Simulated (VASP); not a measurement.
# CaH3Pd (Pm-3m) in VASP: further runs, part 3 of 3

VASP 6.6.1.

### Step 4. Relaxation of cell and atoms, PBEsol, target pressure 4 GPa, at which the enthalpy is minimised

INCAR reads:

```
ALGO = Normal ; EDIFF = 1E-6
EDIFFG = -0.01 ; ENCUT = 600
GGA = PS ; IBRION = 2
ISIF = 3 ; ISMEAR = -1
LASPH = T ; LCHARG = F
LREAL = F ; LWAVE = F
NELM = 80 ; NSW = 80
PREC = Accurate ; PSTRESS = 40.0
SIGMA = 0.05
```

KPOINTS reads:

```
k-points
0
Gamma
  7 7 7
```

POSCAR reads:

```
CaH3Pd
1.0
    3.7067160000      0.0000000000      0.0000000000
    0.0000000000      3.7067160000      0.0000000000
    0.0000000000      0.0000000000      3.7067160000
Ca H Pd
1 3 1
Direct
    0.5000000000      0.5000000000      0.5000000000
    0.5000000000      0.0000000000      0.0000000000
    0.0000000000      0.5000000000      0.0000000000
    0.0000000000      0.0000000000      0.5000000000
    0.0000000000      0.0000000000      0.0000000000
```

Potentials or basis: VASP PAW PBE potentials, release 64 (Ca_sv, H, Pd).

Started as:

```bash
$ cat potpaw_PBE.64/Ca_sv/POTCAR potpaw_PBE.64/H/POTCAR potpaw_PBE.64/Pd/POTCAR > POTCAR
$ mpirun -np 1 vasp_std > vasp.out
```

OUTCAR:

```text
EDIFF = 1E-6
   EDIFFG = -0.01
   ENCUT = 600
   GGA = PS
   IBRION = 2
   ISIF = 3
   ISMEAR = -1
   LASPH = T
   LREAL = F
   NELM = 80
   NSW = 80
   PREC = Accurate
   PSTRESS = 40.0

 ion  position               nearest neighbor table
   1  0.500  0.500  0.500-   5 3.21   5 3.21   5 3.21   5 3.21   5 3.21   5 3.21   5 3.21   5 3.21

   2  0.500  0.000  0.000-   5 1.85   5 1.85
   3  0.000  0.500  0.000-   5 1.85   5 1.85
   4  0.000  0.000  0.500-   5 1.85   5 1.85
   5  0.000  0.000  0.000-   2 1.85   3 1.85   4 1.85   4 1.85   3 1.85   2 1.85   1 3.21   1 3.21
                             1 3.21   1 3.21   1 3.21   1 3.21   1 3.21   1 3.21

  LATTYP: Found a simple cubic cell.
 ALAT       =     3.7067160000

  Lattice vectors:

 A1 = (   3.7067160000,   0.0000000000,   0.0000000000)
 A2 = (   0.0000000000,   3.7067160000,   0.0000000000)
 A3 = (   0.0000000000,   0.0000000000,   3.7067160000)

Analysis of symmetry for initial positions (statically):
=====================================================================
 Subroutine PRICEL returns:
 Original cell was already a primitive cell.

 Routine SETGRP: Setting up the symmetry group for a
 simple cubic supercell.

 Subroutine GETGRP returns: Found 48 space group operations
[... 9 lines left out ...]

[... 150 lines left out ...]

 Free energy of the ion-electron system (eV)
  ---------------------------------------------------
  ext. energy  EPLUGINS =         0.00000000
  ---------------------------------------------------
  free energy    TOTEN  =       -20.93580940 eV

  energy without entropy =      -20.92830612  energy(sigma->0) =      -20.93205776

------------------------ aborting loop because EDIFF is reached ----------------------------------------

  FORCE on cell =-STRESS in cart. coord.  units (eV):
  Direction    XX          YY          ZZ          XY          YZ          ZX
  --------------------------------------------------------------------------------------
  -------------------------------------------------------------------------------------
  Total       -0.7359081     -0.7359081     -0.7359081     -0.0000000     -0.0000000      0.0000000
  in kB      -23.1508114    -23.1508114    -23.1508114     -0.0000000     -0.0000000      0.0000000
  external PRESSURE =     -63.1508114 kB  Pullay stress =      40.0000000 kB
[... 69 lines left out ...]
--------------------------------------- Ionic step        3  -------------------------------------------

 number of electron      23.0000004 magnetization

 Free energy of the ion-electron system (eV)
  ---------------------------------------------------
  ext. energy  EPLUGINS =         0.00000000
  ---------------------------------------------------
  free energy    TOTEN  =       -20.92318998 eV

  energy without entropy =      -20.91569667  energy(sigma->0) =      -20.91944333

 E-fermi :   6.0036     XC(G=0): -11.0368

 val. band max:        5.9660770908   @ k =   0.2857   0.2857   0.0000
 cond. band min:       7.0195947521   @ k =   0.1429   0.1429   0.0000
 fundamental gap:      1.0535176614
 Fermi energy:         6.0035607835

 k-point     1 :       0.0000    0.0000    0.0000
  band No.  band energies     occupation
      1     -34.8043      2.00000
      2     -15.8595      2.00000
      3     -15.8595      2.00000
      4     -15.8595      2.00000
      5      -3.4963      2.00000
      6      -1.1782      2.00000
      7      -1.1782      2.00000
      8       2.7985      2.00000
      9       2.7985      2.00000
     10       2.7985      2.00000
     11       7.8924      0.00000
     12       7.8924      0.00000
     13      10.7731      0.00000
     14      10.7731      0.00000
[... 377 lines left out ...]
  energy  without entropy=      -20.9156966731  energy(sigma->0) =      -20.91944333

  enthalpy is  TOTEN    =       -19.7268395122 eV   P V=        1.1963504717

 reached required accuracy - stopping structural energy minimisation
```

OSZICAR:

```text
N       E                     dE             d eps       ncg     rms          rms(c)
DAV:   1     0.168417059876E+03    0.16842E+03   -0.12002E+04   600   0.158E+03
[... 26 lines left out ...]
       N       E                     dE             d eps       ncg     rms          rms(c)
DAV:   1    -0.209242961216E+02    0.14907E-02   -0.24342E-02   600   0.176E+00    0.213E-01
DAV:   2    -0.209233319146E+02    0.96421E-03   -0.71070E-03   621   0.809E-01    0.830E-02
DAV:   3    -0.209232039810E+02    0.12793E-03   -0.49546E-04   747   0.238E-01    0.382E-02
DAV:   4    -0.209231839407E+02    0.20040E-04   -0.21508E-04   932   0.106E-01    0.132E-02
DAV:   5    -0.209231854371E+02   -0.14965E-05   -0.17251E-05   768   0.413E-02    0.725E-03
DAV:   6    -0.209231901213E+02   -0.46841E-05   -0.57092E-06  1070   0.149E-02    0.282E-03
DAV:   7    -0.209231899839E+02    0.13734E-06   -0.70675E-07   407   0.756E-03
   3 F= -.19726840E+02 E0= -.19723093E+02  d E =-.625330E-01
```

CONTCAR:

```text
CaH3Pd
   1.00000000000000
     3.6321993141244970   -0.0000000000000000    0.0000000000000000
    -0.0000000000000000    3.6321993141244970    0.0000000000000000
     0.0000000000000000   -0.0000000000000000    3.6321993141244970
  Ca              H               Pd
     1     3     1
Direct
     0.5000000000000000    0.5000000000000000    0.5000000000000000
     0.5000000000000000    0.0000000000000000    0.0000000000000000
     0.0000000000000000    0.5000000000000000    0.0000000000000000
     0.0000000000000000    0.0000000000000000    0.5000000000000000
     0.0000000000000000    0.0000000000000000    0.0000000000000000

  0.00000000E+00  0.00000000E+00  0.00000000E+00
  0.00000000E+00  0.00000000E+00  0.00000000E+00
  0.00000000E+00  0.00000000E+00  0.00000000E+00
  0.00000000E+00  0.00000000E+00  0.00000000E+00
  0.00000000E+00  0.00000000E+00  0.00000000E+00
```

Wall time 25 s (1 thread of Intel Xeon 6975P-C (Granite Rapids), shared host); peak memory 0.18 GiB.

Results:

| Property | Result |
| --- | --- |
| Free energy | -20.9232 eV |
| Relaxed volume | 9.58 Å³/atom |
| Relaxed cell | a = 3.632 Å, b = 3.632 Å, c = 3.632 Å, α = 90.00°, β = 90.00°, γ = 90.00° |
| Space group after relaxing (to 0.05 Å) | Pm-3m (No. 221) |
| Energy change on relaxing (the enthalpy is what falls) | +2.5 meV/atom |
| Ionic steps | 3 |
| Pressure after relaxing | 4.0 GPa |
| Band gap on the k mesh | none (metal or under the smearing width) |

The path:
```
step  energy change (eV)  largest force (eV/Å)  pressure (GPa)  volume (Å³)
   1              0.0000                0.0000           -2.32        50.93
   2              0.0100                0.0000            3.73        48.03
   3              0.0126                0.0000            3.99        47.92
```

Final structure:
```xyz
5
Lattice="3.6322 0.0000 0.0000 0.0000 3.6322 0.0000 0.0000 0.0000 3.6322" Properties=species:S:1:pos:R:3 pbc="T T T"
Ca    1.8161    1.8161    1.8161
H     1.8161    0.0000    0.0000
H     0.0000    1.8161    0.0000
H     0.0000    0.0000    1.8161
Pd    0.0000    0.0000    0.0000
```

Levels at points of the mesh, in eV from the Fermi level:
```csv
k point,band 7,band 8,band 9,band 10,band 11,band 12,band 13,band 14,band 15
"(0.00, 0.00, 0.00)",-7.18,-3.21,-3.21,-3.21,1.89,1.89,4.77,4.77,4.77
```

Caveat: the cell is relaxed towards a set pressure, so the enthalpy falls and the energy may rise; the PAW data sets were made with another functional, which shifts forces and pressure a little.

### Step 5. Relaxation of cell and atoms, PBEsol, target pressure 6 GPa, at which the enthalpy is minimised

INCAR reads:

```
PREC = Accurate
ENCUT = 600
EDIFF = 1E-7
ISMEAR = -1
SIGMA = 0.05
LREAL = False
LASPH = True
NELM = 60
ALGO = Normal
ISIF = 3
LWAVE = False
LCHARG = False
GGA = PS
IBRION = 2
NSW = 80
EDIFFG = -0.01
PSTRESS = 60.0
```

KPOINTS reads:

```
regular mesh
0
Gamma
  7 7 7
```

POSCAR is that of step 4.

Started as:

```bash
$ cat potpaw_PBE.64/Ca_sv/POTCAR potpaw_PBE.64/H/POTCAR potpaw_PBE.64/Pd/POTCAR > POTCAR
$ mpirun -np 1 vasp_std > vasp.out
```

Wall time 24 s (1 thread of Intel Xeon 6975P-C (Granite Rapids), shared host); peak memory 0.18 GiB.

The run converged. Its results:

```yaml
Free_energy: -20.8987 eV
Relaxed_volume: 9.43 Å³/atom
Relaxed_cell: a = 3.612 Å, b = 3.612 Å, c = 3.612 Å, α = 90.00°, β = 90.00°, γ = 90.00°
Space_group_after_relaxing_to_0.05_Å: Pm-3m (No. 221)
Energy_change_on_relaxing_the_enthalpy_is_what_falls: +7.4 meV/atom
Ionic_steps: 2
Pressure_after_relaxing: 6.0 GPa
Band_gap_on_the_k_mesh: none (metal or under the smearing width)
```

The path:
```csv
step,energy change (eV),largest force (eV/Å),pressure (GPa),volume (Å³)
1,0.0000,0.0000,-2.32,50.93
2,0.0371,0.0000,6.00,47.13
```

Final structure:
```
Ca H Pd
1.0
     3.61218    0.00000    0.00000
     0.00000    3.61218    0.00000
     0.00000    0.00000    3.61218
Ca H Pd
1 3 1
Direct
  0.50000 0.50000 0.50000
  0.50000 0.00000 0.00000
  0.00000 0.50000 0.00000
  0.00000 0.00000 0.50000
  0.00000 0.00000 0.00000
```

Levels at points of the mesh, in eV from the Fermi level:
```tsv
k point	band 9	band 10	band 11	band 12	band 13	band 14
(0.00, 0.00, 0.00)	-3.26	-3.26	1.90	1.90	4.82	4.82
```

Caveat: the cell is relaxed towards a set pressure, so the enthalpy falls and the energy may rise; the PAW data sets were made with another functional, which shifts forces and pressure a little.

### Step 6. Relaxation of cell and atoms, PBEsol, target pressure 8 GPa, at which the enthalpy is minimised

INCAR reads:

```
SYSTEM = CaH3Pd
PREC = Accurate ; ENCUT = 600
EDIFF = 1E-6 ; ISMEAR = -1
SIGMA = 0.05 ; LREAL = .False.
LASPH = .True. ; NELM = 60
ALGO = Normal ; ISIF = 3
LWAVE = .False. ; LCHARG = .False.
GGA = PS ; IBRION = 2
NSW = 80 ; EDIFFG = -0.01
PSTRESS = 80.0
```

KPOINTS reads:

```
regular mesh
0
Gamma
  7 7 7
  0 0 0
```

POSCAR is that of step 5.

Potentials or basis: VASP PAW PBE potentials, release 64 (Ca_sv, H, Pd).

Started as:

```bash
$ cat potpaw_PBE.64/Ca_sv/POTCAR potpaw_PBE.64/H/POTCAR potpaw_PBE.64/Pd/POTCAR > POTCAR
$ mpirun -np 1 vasp_std > vasp.out
```

Wall time 27 s (1 thread of Intel Xeon 6975P-C (Granite Rapids), shared host); peak memory 0.18 GiB.

Results (log left out):

- Free energy: -20.8669 eV
- Relaxed volume: 9.28 Å³/atom
- Relaxed cell: a = 3.593 Å, b = 3.593 Å, c = 3.593 Å, α = 90.00°, β = 90.00°, γ = 90.00°
- Space group after relaxing (to 0.05 Å): Pm-3m (No. 221)
- Energy change on relaxing (the enthalpy is what falls): +13.8 meV/atom
- Ionic steps: 3
- Pressure after relaxing: 8.0 GPa
- Band gap on the k mesh: none (metal or under the smearing width)

The path:
```tsv
step	energy change (eV)	largest force (eV/Å)	pressure (GPa)	volume (Å³)
1	0.0000	0.0000	-2.32	50.93
2	0.0769	0.0000	8.46	46.25
3	0.0689	0.0000	8.01	46.40
```

Final structure:
```
CELL_PARAMETERS angstrom
3.59345 0.00000 0.00000
0.00000 3.59345 0.00000
0.00000 0.00000 3.59345
ATOMIC_POSITIONS crystal
Ca 0.50000 0.50000 0.50000
H 0.50000 0.00000 0.00000
H 0.00000 0.50000 0.00000
H 0.00000 0.00000 0.50000
Pd 0.00000 0.00000 0.00000
```

Levels at points of the mesh, in eV from the Fermi level:
```tsv
k point	band 7	band 8	band 9	band 10	band 11	band 12	band 13	band 14	band 15
(0.00, 0.00, 0.00)	-7.42	-3.31	-3.31	-3.31	1.91	1.91	4.86	4.86	4.86
```

Caveat: the cell is relaxed towards a set pressure, so the enthalpy falls and the energy may rise; the PAW data sets were made with another functional, which shifts forces and pressure a little.

### Step 7. Summary

| cell | target pressure | gap on the mesh (eV) | pressure (GPa) |
| --- | --- | --- | --- |
| relaxed | - | none | 0.0 |
| relaxed to 2 GPa | 2 GPa | none | 2.0 |
| relaxed to 4 GPa | 4 GPa | none | 4.0 |
| relaxed to 6 GPa | 6 GPa | none | 6.0 |
| relaxed to 8 GPa | 8 GPa | none | 8.0 |

Alike in all rows: task relaxation of cell and atoms; level PBEsol; potentials or basis VASP PAW PBE potentials, release 64 (Ca_sv, H, Pd); no spin polarisation; k mesh 7 × 7 × 7; cutoff (eV) 600; smearing fermi-dirac 0.05 eV.

Caveats: the PAW data sets were made with another functional, which shifts forces and pressure a little; the cell is relaxed towards a set pressure, so the enthalpy falls and the energy may rise (some runs).

Absolute energies hang on the potentials; compare differences alone.
